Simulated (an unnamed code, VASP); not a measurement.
**Si in VASP and in the unnamed code**

File INCAR:

```
ALGO = Normal
EDIFF = 1E-6
ENCUT = 520
GGA = PS
ISIF = 2
ISMEAR = 0
LASPH = T
LCHARG = F
LREAL = F
LWAVE = F
NBANDS = 26
NELM = 80
PREC = Accurate
SIGMA = 0.03
```

Contents of KPOINTS:

```
k-points
0
Gamma
  10 10 4
```

File POSCAR:

```
Si
1.0
    0.0000000000      0.0000000000      3.8373624245
    3.3221878745     -3.3221878745     -1.9186812122
    6.6443757490      6.6443757490      0.0000000000
Si
8
Direct
   -0.0036843646      0.0000000000      0.1787304307
    0.5036843646      0.0000000000      0.6787304307
    0.5036843646      0.0000000000      0.3212695693
   -0.0036843646      0.0000000000      0.8212695693
    0.7751962563      0.6425391386      0.0000000000
    0.3673428823      0.6425391386      0.5000000000
    0.1326571177      0.3574608614      0.0000000000
    0.7248037437      0.3574608614      0.5000000000
```

Input for the unnamed code:

```yaml
crystal:
  lattice:
    - [0.0, 0.0, 3.8373624245]
    - [3.3221878745, -3.3221878745, -1.9186812122]
    - [6.644375749, 6.644375749, 0.0]
  atoms:
    - { symbol: Si, position: [-0.0036843646, 0.0, 0.1787304307] }
    - { symbol: Si, position: [0.5036843646, 0.0, 0.6787304307] }
    - { symbol: Si, position: [0.5036843646, 0.0, 0.3212695693] }
    - { symbol: Si, position: [-0.0036843646, 0.0, 0.8212695693] }
    - { symbol: Si, position: [0.7751962563, 0.6425391386, 0.0] }
    - { symbol: Si, position: [0.3673428823, 0.6425391386, 0.5] }
    - { symbol: Si, position: [0.1326571177, 0.3574608614, 0.0] }
    - { symbol: Si, position: [0.7248037437, 0.3574608614, 0.5] }
basis:
  ecutwfc: 420
kpoints:
  mp_grid: { grid: [10, 10, 4] }
hamiltonian:
  xc: pbesol
  pseudopotentials: { kind: paw, paw: { folder: soft_1 } }
scf:
  occupations: { method: gaussian, width: 0.03 }
output:
  forces: true
  stress: true
  eigenvalues: true
```

Change from the starting cell: mode 4 frozen in at -0.177 Å and mode 7 at +0.000 Å (largest displacements).

Alike in both runs: task single point; functional PBEsol; k mesh 10 × 10 × 4; occupations gaussian, width 0.03 eV; no spin polarisation.

|  | VASP | unnamed code |
| --- | --- | --- |
| version | VASP 6.6.1 | unnamed code |
| potentials or method | VASP PAW PBE potentials, release 64 (Si), cutoff 520 eV | scalar-relativistic, plane waves, PAW |
| valence electrons in the cell | 32 | 32 |

```tsv
	VASP	unnamed code	unnamed code less VASP
gap on the k mesh at the Fermi level (eV)	0.06	0.07	+0.009
least direct gap on the mesh (eV)	0.29	0.29	+0.007
pressure (GPa)	-0.1	-0.2	-0.11
traceless stress, the component that is largest in VASP (GPa)	0.06	0.06	+0.001
rms of the force components (eV/Å)	0.117	0.117	+0.0005
```

VASP's potentials were made for PBE, not for PBEsol, and the unnamed code warns of the same on its side. Atom by atom the forces differ by 0.002 eV/Å (rms over components).

Time and hardware:

- unnamed code: 21 s of wall time on 2 threads of an Arm Neoverse N1, started by `dft run input.yaml --threads 2 --pin off --max-ram 4096MiB --backend cpu --events-out ev --progress --plain --runs-dir out`.

Each time is that of a single run on a host shared with other jobs, which can slow it. A time includes anything else that the run computed. The unnamed code was a development build.
